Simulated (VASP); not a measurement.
# ZrHg (P4/mmm) in VASP: further runs, part 2 of 2

VASP 6.6.1. The steps go on from the part before.

### 3 Single point, r2SCAN

This run uses another cell than the first one, of 21.14 Å³/atom, 1.024 times its volume.

File POSCAR:

```
ZrHg
1.0
    3.1351749115      0.0000000000      0.0000000000
    0.0000000000      3.1351749115      0.0000000000
    0.0000000000      0.0000000000      4.3012981432
Zr Hg
1 1
Direct
    0.5000000000      0.5000000000      0.5000000000
    0.0000000000      0.0000000000      0.0000000000
```

File INCAR.step1:

```
ALGO = Normal
EDIFF = 1E-4
ENCUT = 520
GGA = PE
ISMEAR = 0
LASPH = True
LCHARG = False
LREAL = False
LWAVE = True
NBANDS = 19
NELM = 100
PREC = Accurate
SIGMA = 0.1
```

File INCAR.step2:

```
ALGO = Normal
EDIFF = 1E-7
ENCUT = 520
ISIF = 2
ISMEAR = 0
ISTART = 1
LASPH = True
LCHARG = False
LMIXTAU = True
LREAL = False
LWAVE = False
METAGGA = R2SCAN
NBANDS = 19
NELM = 100
PREC = Accurate
SIGMA = 0.1
```

File KPOINTS:

```
k-points
0
Gamma
  14 14 10
```

Potentials or basis: VASP PAW PBE potentials, release 64 (Zr_sv, Hg).

Run with:

```
> cat potpaw_PBE.64/Zr_sv/POTCAR potpaw_PBE.64/Hg/POTCAR > POTCAR
> cp INCAR.step1 INCAR
> mpirun -np 1 vasp_std > vasp.out
> cp INCAR.step2 INCAR
> mpirun -np 1 vasp_std > vasp.out
```

OUTCAR:

```text
EDIFF = 1E-7
   ENCUT = 520
   ISIF = 2
   ISMEAR = 0
   ISTART = 1
   LASPH = True
   LREAL = False
   METAGGA = R2SCAN
   NELM = 100
   PREC = Accurate

 ion  position               nearest neighbor table
   1  0.500  0.500  0.500-   2 3.09   2 3.09   2 3.09   2 3.09   2 3.09   2 3.09   2 3.09   2 3.09

   2  0.000  0.000  0.000-   1 3.09   1 3.09   1 3.09   1 3.09   1 3.09   1 3.09   1 3.09   1 3.09

  LATTYP: Found a simple tetragonal cell.
 ALAT       =     3.1351749115
 C/A-ratio  =     1.3719483807

  Lattice vectors:

 A1 = (   3.1351749115,   0.0000000000,   0.0000000000)
 A2 = (   0.0000000000,   3.1351749115,   0.0000000000)
 A3 = (   0.0000000000,   0.0000000000,   4.3012981432)

Analysis of symmetry for initial positions (statically):
=====================================================================
 Subroutine PRICEL returns:
 Original cell was already a primitive cell.

 Routine SETGRP: Setting up the symmetry group for a
 simple tetragonal supercell.

 Subroutine GETGRP returns: Found 16 space group operations
 (whereof 16 operations were pure point group operations)
 out of a pool of 16 trial point group operations.

The static configuration has the point symmetry D_4h.

Analysis of symmetry for dynamics (positions and initial velocities):
=====================================================================
 Subroutine PRICEL returns:
 Original cell was already a primitive cell.

 Routine SETGRP: Setting up the symmetry group for a
 simple tetragonal supercell.

 Subroutine GETGRP returns: Found 16 space group operations
 (whereof 16 operations were pure point group operations)
 out of a pool of 16 trial point group operations.

The dynamic configuration has the point symmetry D_4h.

 Subroutine INISYM returns: Found 16 space group operations
 (whereof 16 operations are pure point group operations),
 and found     1 'primitive' translations

----------------------------------------------------------------------------------------

                                     Primitive cell

  volume of cell :      42.2788

  direct lattice vectors                    reciprocal lattice vectors
     3.135174912  0.000000000  0.000000000     0.318961470  0.000000000  0.000000000
     0.000000000  3.135174912  0.000000000     0.000000000  0.318961470  0.000000000
     0.000000000  0.000000000  4.301298143     0.000000000  0.000000000  0.232487953

  length of vectors
     3.135174912  3.135174912  4.301298143     0.318961470  0.318961470  0.232487953

  position of ions in fractional coordinates (direct lattice)
     0.500000000  0.500000000  0.500000000
     0.000000000  0.000000000  0.000000000

  ion indices of the primitive-cell ions
   primitive index   ion index
                 1           1
                 2           2

----------------------------------------------------------------------------------------

 KPOINTS: k-points

Automatic generation of k-mesh.
 Grid dimensions read from file:
 generate k-points for:   14   14   10

 Generating k-lattice:

  Cartesian coordinates                     Fractional coordinates (reciprocal lattice)
     0.022782962  0.000000000  0.000000000     0.071428571  0.000000000  0.000000000
     0.000000000  0.022782962  0.000000000     0.000000000  0.071428571  0.000000000
     0.000000000  0.000000000  0.023248795     0.000000000  0.000000000  0.100000000

  Length of vectors
     0.022782962  0.022782962  0.023248795

  Shift w.r.t. Gamma in fractional coordinates (k-lattice)
     0.000000000  0.000000000  0.000000000

 Subroutine IBZKPT returns following result:
 ===========================================

 Found    216 irreducible k-points:

 Following reciprocal coordinates:
            Coordinates               Weight
  0.000000  0.000000  0.000000      1.000000
  0.071429  0.000000  0.000000      4.000000
  0.142857  0.000000  0.000000      4.000000
  0.214286  0.000000  0.000000      4.000000
  0.285714  0.000000  0.000000      4.000000
  0.357143  0.000000  0.000000      4.000000
[... 16 lines left out ...]
  0.285714  0.214286  0.000000      8.000000
  0.357143  0.214286  0.000000      8.000000
 [... further k-points ...]
   k-points           NKPTS =    216   k-points in BZ     NKDIM =    216   number of bands    NBANDS=     19
   number of dos      NEDOS =    301   number of ions     NIONS =      2
   total plane-waves  NPLWV =  18432
   dimension x,y,z NGX =    24 NGY =   24 NGZ =   32
   dimension x,y,z NGXF=    48 NGYF=   48 NGZF=   64
   ions per type =               1   1
   NGX,Y,Z   is equivalent  to a cutoff of  12.73, 12.73, 12.37 a.u.
   NGXF,Y,Z  is equivalent  to a cutoff of  25.45, 25.45, 24.74 a.u.
 SYSTEM =  unknown system
   PREC   = accura    normal or accurate (medium, high low for compatibility)
   ISTART =      1    job   : 0-new  1-cont  2-samecut
   ICHARG =      0    charge: 1-file 2-atom 10-const
   ISPIN  =      1    spin polarized calculation?
   LNONCOLLINEAR =      F non collinear calculations
   LSORBIT =      F    spin-orbit coupling
   LASPH  =      T    aspherical Exc in radial PAW
   ENCUT  =  520.0 eV  38.22 Ry    6.18 a.u.   5.83  5.83  8.00*2*pi/ulx,y,z
   NELM   =    100;   NELMIN=  2; NELMDL=  0     # of ELM steps
   EDIFF  = 0.1E-06   stopping-criterion for ELM
   LREAL  =      F    real-space projection
   EDIFFG = 0.1E-05   stopping-criterion for IOM
   NSW    =      0    number of steps for IOM
   IBRION =     -1    ionic relax: 0-MD 1-quasi-New 2-CG
   NFREE  =      0    steps in history (QN), initial steepest desc. (CG)
   ISIF   =      2    stress and relaxation
   ISYM   =      2    0-nonsym 1-usesym 2-fastsym
   POTIM  = 0.5000    time-step for ionic-motion
   TEBEG  =    0.0;   TEEND  =   0.0 temperature during run
   PSTRESS=    0.0 pullay stress
   NELECT =      24.0000    total number of electrons
   NUPDOWN=      -1.0000    fix difference up-down
   EMIN   =  10.00;   EMAX   =-10.00  energy-range for DOS
   EFERMI =   0.00;   METHOD = LEGACY
   ISMEAR =     0;   SIGMA  =   0.10  broadening in eV -4-tet -1-fermi 0-gaus
   EFERMI_NEDOS =   21; number of points for ismear=-14 and -15
   IALGO  =     38    algorithm
   IMIX   =      4    mixing-type and parameters
     AMIX     =   0.40;   BMIX     =  1.00
     AMIX_MAG =   1.60;   BMIX_MAG =  1.00
  volume/ion in A,a.u.               =      21.14       142.66
  Fermi-wavevector in a.u.,A,eV,Ry     =   1.355515  2.561551 24.999616  1.837420
  Thomas-Fermi vector in A             =   2.482596
   LORBIT       =      0    0 simple, 1 ext, 2 COOP (PROOUT), +10 PAW based schemes
   METAGGA = R2SCAN    functional components
   LHFCALC =     F    Hartree Fock is set to
   AEXX    =    0.0000 exact exchange contribution
   IVDW    =     0    specifies the selected vdW correction
   LEPSILON=     F    determine dielectric tensor
   LRPA    =     F    only Hartree local field effects (RPA)
 non-spin polarized calculation
 Gauss-broadening in eV      SIGMA  =   0.10
  energy-cutoff  :      520.00
  volume of cell :       42.28
 maximum number of plane-waves:      1160
 NGX is ok and might be reduce to    24
   NGX = 11   NGY = 11   NGZ = 15

 number of electron      24.0000000 magnetization

 Free energy of the ion-electron system (eV)
  ---------------------------------------------------
  ext. energy  EPLUGINS =         0.00000000
  ---------------------------------------------------
  free energy    TOTEN  =       -72.58151751 eV

  energy without entropy =      -72.57291748  energy(sigma->0) =      -72.57721750

 E-fermi :   6.9870     XC(G=0): -12.4691

 val. band max:        6.9792499891   @ k =   0.3571   0.0000   0.4000
 cond. band min:       6.9930655497   @ k =   0.3571   0.1429   0.0000
 fundamental gap:      0.0138155606
 Fermi energy:         6.9869704076

 k-point     1 :       0.0000    0.0000    0.0000
  band No.  band energies     occupation
      1     -43.7557      2.00000
      2     -21.2436      2.00000
      3     -20.6902      2.00000
      4     -20.6902      2.00000
      5      -2.2605      2.00000
      6      -1.6859      2.00000
[... 11 lines left out ...]
     18      15.3700      0.00000
     19      15.5415      0.00000
[... 485 lines left out ...]
 k-point    24 :       0.3571    0.2143    0.0000
  band No.  band energies     occupation
      1     -43.6772      2.00000
      2     -21.2073      2.00000
      3     -21.1561      2.00000
      4     -20.8995      2.00000
      5      -1.0364      2.00000
      6      -1.0179      2.00000
[... 11 lines left out ...]
     18      15.3988      0.00000
     19      17.2331      0.00000

 [... further k-points ...]

------------------------ aborting loop because EDIFF is reached ----------------------------------------

  FORCE on cell =-STRESS in cart. coord.  units (eV):
  Direction    XX          YY          ZZ          XY          YZ          ZX
  --------------------------------------------------------------------------------------
  -------------------------------------------------------------------------------------
  Total        0.1080384      0.1080384      0.0862042      0.0000000      0.0000000      0.0000000
  in kB        4.0941679      4.0941679      3.2667506      0.0000000      0.0000000      0.0000000
  external PRESSURE =       3.8183621 kB  Pullay stress =       0.0000000 kB

 VOLUME and BASIS-vectors are now :
 -----------------------------------------------------------------------------
  energy-cutoff  :      520.00
  volume of cell :       42.28
      direct lattice vectors                 reciprocal lattice vectors
     3.135174912  0.000000000  0.000000000     0.318961470  0.000000000  0.000000000
     0.000000000  3.135174912  0.000000000     0.000000000  0.318961470  0.000000000
     0.000000000  0.000000000  4.301298143     0.000000000  0.000000000  0.232487953

 POSITION                                       TOTAL-FORCE (eV/Angst)
 -----------------------------------------------------------------------------------
      1.56759      1.56759      2.15065         0.000000      0.000000      0.000000
      0.00000      0.00000      0.00000         0.000000      0.000000      0.000000
 -----------------------------------------------------------------------------------
    total drift:                                0.000000      0.000000     -0.000000

  FREE ENERGIE OF THE ION-ELECTRON SYSTEM (eV)
  ---------------------------------------------------
  free  energy   TOTEN  =       -72.5815175119 eV

  energy  without entropy=      -72.5729174794  energy(sigma->0) =      -72.57721750
```

OUTCAR.step1:

```text
EDIFF = 1E-4
   ENCUT = 520
   GGA = PE
   ISMEAR = 0
   LASPH = True
[... 752 lines left out ...]
 -----------------------------------------------------------------------------------
      1.56759      1.56759      2.15065         0.000000      0.000000      0.000000
      0.00000      0.00000      0.00000         0.000000      0.000000      0.000000
 -----------------------------------------------------------------------------------
    total drift:                                0.000000      0.000000     -0.000000

  FREE ENERGIE OF THE ION-ELECTRON SYSTEM (eV)
  ---------------------------------------------------
  free  energy   TOTEN  =        -9.0608244630 eV

  energy  without entropy=       -9.0493617044  energy(sigma->0) =       -9.05509308
```

Run time: 3.8 min. Hardware: 1 thread of Intel Xeon Platinum 8488C (Sapphire Rapids), shared host; peak memory 0.3 GiB.

What came out:

* Free energy: -72.5815 eV
* Pressure: 0.4 GPa
* Band gap on the k mesh: none (metal or under the smearing width)

Levels at points of the mesh, in eV from the Fermi level:
```csv
k point,band 10,band 11,band 12,band 13,band 14,band 15
"(0.00, 0.00, 0.00)",-7.00,-0.96,-0.65,1.22,3.50,3.50
"(0.50, 0.00, 0.00)",-3.87,-3.74,-1.53,-0.55,2.07,3.34
"(0.50, 0.50, 0.00)",-2.95,0.52,0.52,1.65,1.65,2.15
"(0.00, 0.00, 0.50)",-6.69,-4.71,-1.26,1.25,2.20,2.20
"(0.50, 0.00, 0.50)",-4.41,-1.44,-0.54,-0.27,2.76,3.22
"(0.50, 0.50, 0.50)",-2.77,-2.10,-2.10,0.04,2.98,6.00
```

Caveat: the PAW data sets were made with another functional, which shifts forces and pressure a little. The run has no spin-orbit coupling, so splittings on Hg are missing.

### 4 Single point, r2SCAN

This run uses another cell than the first one, of 21.14 Å³/atom, 1.024 times its volume.

POSCAR is that of step 3.

File INCAR.step1:

```
SYSTEM = ZrHg
PREC = Accurate
ENCUT = 520
ISMEAR = 0
SIGMA = 0.1
LREAL = .False.
LASPH = .True.
NELM = 100
NBANDS = 19
GGA = PE
ALGO = Normal
EDIFF = 1E-4
LWAVE = .True.
LCHARG = .False.
```

File INCAR.step2:

```
SYSTEM = ZrHg
PREC = Accurate
ENCUT = 520
EDIFF = 1E-6
ISMEAR = 0
SIGMA = 0.1
LREAL = .False.
LASPH = .True.
NELM = 100
ALGO = Normal
ISIF = 2
LWAVE = .False.
LCHARG = .False.
METAGGA = R2SCAN
LMIXTAU = .True.
NBANDS = 19
ISTART = 1
```

File KPOINTS:

```
regular mesh
0
Gamma
  14 14 10
  0 0 0
```

Potentials or basis: VASP PAW PBE potentials, release 64 (Zr_sv, Hg).

Run with:

```
> cat potpaw_PBE.64/Zr_sv/POTCAR potpaw_PBE.64/Hg/POTCAR > POTCAR
> cp INCAR.step1 INCAR
> mpirun -np 1 vasp_std > vasp.out
> cp INCAR.step2 INCAR
> mpirun -np 1 vasp_std > vasp.out
```

OUTCAR:

```text
SYSTEM = ZrHg
   PREC = Accurate
   ENCUT = 520
   EDIFF = 1E-6
   ISMEAR = 0
   LREAL = .False.
   LASPH = .True.
   NELM = 100
   ISIF = 2
   METAGGA = R2SCAN
   ISTART = 1

 ion  position               nearest neighbor table
   1  0.500  0.500  0.500-   2 3.09   2 3.09   2 3.09   2 3.09   2 3.09   2 3.09   2 3.09   2 3.09

   2  0.000  0.000  0.000-   1 3.09   1 3.09   1 3.09   1 3.09   1 3.09   1 3.09   1 3.09   1 3.09

  LATTYP: Found a simple tetragonal cell.
 ALAT       =     3.1351749115
 C/A-ratio  =     1.3719483807

  Lattice vectors:

 A1 = (   3.1351749115,   0.0000000000,   0.0000000000)
 A2 = (   0.0000000000,   3.1351749115,   0.0000000000)
 A3 = (   0.0000000000,   0.0000000000,   4.3012981432)

Analysis of symmetry for initial positions (statically):
=====================================================================
 Subroutine PRICEL returns:
 Original cell was already a primitive cell.

 Routine SETGRP: Setting up the symmetry group for a
 simple tetragonal supercell.

 Subroutine GETGRP returns: Found 16 space group operations
 (whereof 16 operations were pure point group operations)
 out of a pool of 16 trial point group operations.

The static configuration has the point symmetry D_4h.

Analysis of symmetry for dynamics (positions and initial velocities):
=====================================================================
 Subroutine PRICEL returns:
 Original cell was already a primitive cell.

 Routine SETGRP: Setting up the symmetry group for a
 simple tetragonal supercell.

 Subroutine GETGRP returns: Found 16 space group operations
 (whereof 16 operations were pure point group operations)
 out of a pool of 16 trial point group operations.

The dynamic configuration has the point symmetry D_4h.

 Subroutine INISYM returns: Found 16 space group operations
 (whereof 16 operations are pure point group operations),
 and found     1 'primitive' translations

[... 110 lines left out ...]
   EFERMI_NEDOS =   21; number of points for ismear=-14 and -15
   IALGO  =     38    algorithm
   IMIX   =      4    mixing-type and parameters
     AMIX     =   0.40;   BMIX     =  1.00
     AMIX_MAG =   1.60;   BMIX_MAG =  1.00
  volume/ion in A,a.u.               =      21.14       142.66
  Fermi-wavevector in a.u.,A,eV,Ry     =   1.355515  2.561551 24.999616  1.837420
  Thomas-Fermi vector in A             =   2.482596
   LORBIT       =      0    0 simple, 1 ext, 2 COOP (PROOUT), +10 PAW based schemes
   METAGGA = R2SCAN    functional components
   LHFCALC =     F    Hartree Fock is set to
   AEXX    =    0.0000 exact exchange contribution
   IVDW    =     0    specifies the selected vdW correction
   LEPSILON=     F    determine dielectric tensor
   LRPA    =     F    only Hartree local field effects (RPA)
 non-spin polarized calculation
 Gauss-broadening in eV      SIGMA  =   0.10
  energy-cutoff  :      520.00
  volume of cell :       42.28
 maximum number of plane-waves:      1160
 NGX is ok and might be reduce to    24
   NGX = 11   NGY = 11   NGZ = 15

 number of electron      24.0000000 magnetization

 Free energy of the ion-electron system (eV)
  ---------------------------------------------------
  ext. energy  EPLUGINS =         0.00000000
  ---------------------------------------------------
  free energy    TOTEN  =       -72.58151702 eV

  energy without entropy =      -72.57291459  energy(sigma->0) =      -72.57721580

 E-fermi :   6.9870     XC(G=0): -12.4692

 val. band max:        6.9793148594   @ k =   0.3571   0.0000   0.4000
 cond. band min:       6.9930549148   @ k =   0.3571   0.1429   0.0000
 fundamental gap:      0.0137400554
 Fermi energy:         6.9869845821

 k-point     1 :       0.0000    0.0000    0.0000
  band No.  band energies     occupation
      1     -43.7556      2.00000
      2     -21.2437      2.00000
      3     -20.6902      2.00000
      4     -20.6902      2.00000
      5      -2.2606      2.00000
      6      -1.6860      2.00000
[... 505 lines left out ...]
      6      -1.0180      2.00000
[... 11 lines left out ...]
     18      15.3988      0.00000
     19      17.2331      0.00000

 [... further k-points ...]

------------------------ aborting loop because EDIFF is reached ----------------------------------------

  FORCE on cell =-STRESS in cart. coord.  units (eV):
  Direction    XX          YY          ZZ          XY          YZ          ZX
  --------------------------------------------------------------------------------------
  -------------------------------------------------------------------------------------
  Total        0.1070355      0.1070355      0.0849516      0.0000000      0.0000000      0.0000000
  in kB        4.0561633      4.0561633      3.2192840      0.0000000      0.0000000      0.0000000
  external PRESSURE =       3.7772035 kB  Pullay stress =       0.0000000 kB

 VOLUME and BASIS-vectors are now :
 -----------------------------------------------------------------------------
  energy-cutoff  :      520.00
  volume of cell :       42.28
      direct lattice vectors                 reciprocal lattice vectors
     3.135174912  0.000000000  0.000000000     0.318961470  0.000000000  0.000000000
     0.000000000  3.135174912  0.000000000     0.000000000  0.318961470  0.000000000
     0.000000000  0.000000000  4.301298143     0.000000000  0.000000000  0.232487953

 POSITION                                       TOTAL-FORCE (eV/Angst)
 -----------------------------------------------------------------------------------
      1.56759      1.56759      2.15065         0.000000      0.000000      0.000000
      0.00000      0.00000      0.00000         0.000000      0.000000      0.000000
 -----------------------------------------------------------------------------------
    total drift:                                0.000000      0.000000     -0.000000

  FREE ENERGIE OF THE ION-ELECTRON SYSTEM (eV)
  ---------------------------------------------------
  free  energy   TOTEN  =       -72.5815170198 eV

  energy  without entropy=      -72.5729145861  energy(sigma->0) =      -72.57721580
```

OUTCAR.step1:

```text
SYSTEM = ZrHg
   PREC = Accurate
   ENCUT = 520
   ISMEAR = 0
   LREAL = .False.
   LASPH = .True.
[... 753 lines left out ...]
      1.56759      1.56759      2.15065         0.000000      0.000000      0.000000
      0.00000      0.00000      0.00000         0.000000      0.000000      0.000000
 -----------------------------------------------------------------------------------
    total drift:                                0.000000      0.000000     -0.000000

  FREE ENERGIE OF THE ION-ELECTRON SYSTEM (eV)
  ---------------------------------------------------
  free  energy   TOTEN  =        -9.0608244630 eV

  energy  without entropy=       -9.0493617044  energy(sigma->0) =       -9.05509308
```

Run time: 3.4 min. Hardware: 1 thread of Intel Xeon Platinum 8488C (Sapphire Rapids), shared host; peak memory 0.3 GiB.

What came out:

```
Free energy            : -72.5815 eV
Pressure               : 0.4 GPa
Band gap on the k mesh : none (metal or under the smearing width)
```

Stress tensor (GPa, compression positive):
```
0.41 0.00 0.00
0.00 0.41 0.00
0.00 0.00 0.32
```

Caveat: the PAW data sets were made with another functional, which shifts forces and pressure a little.
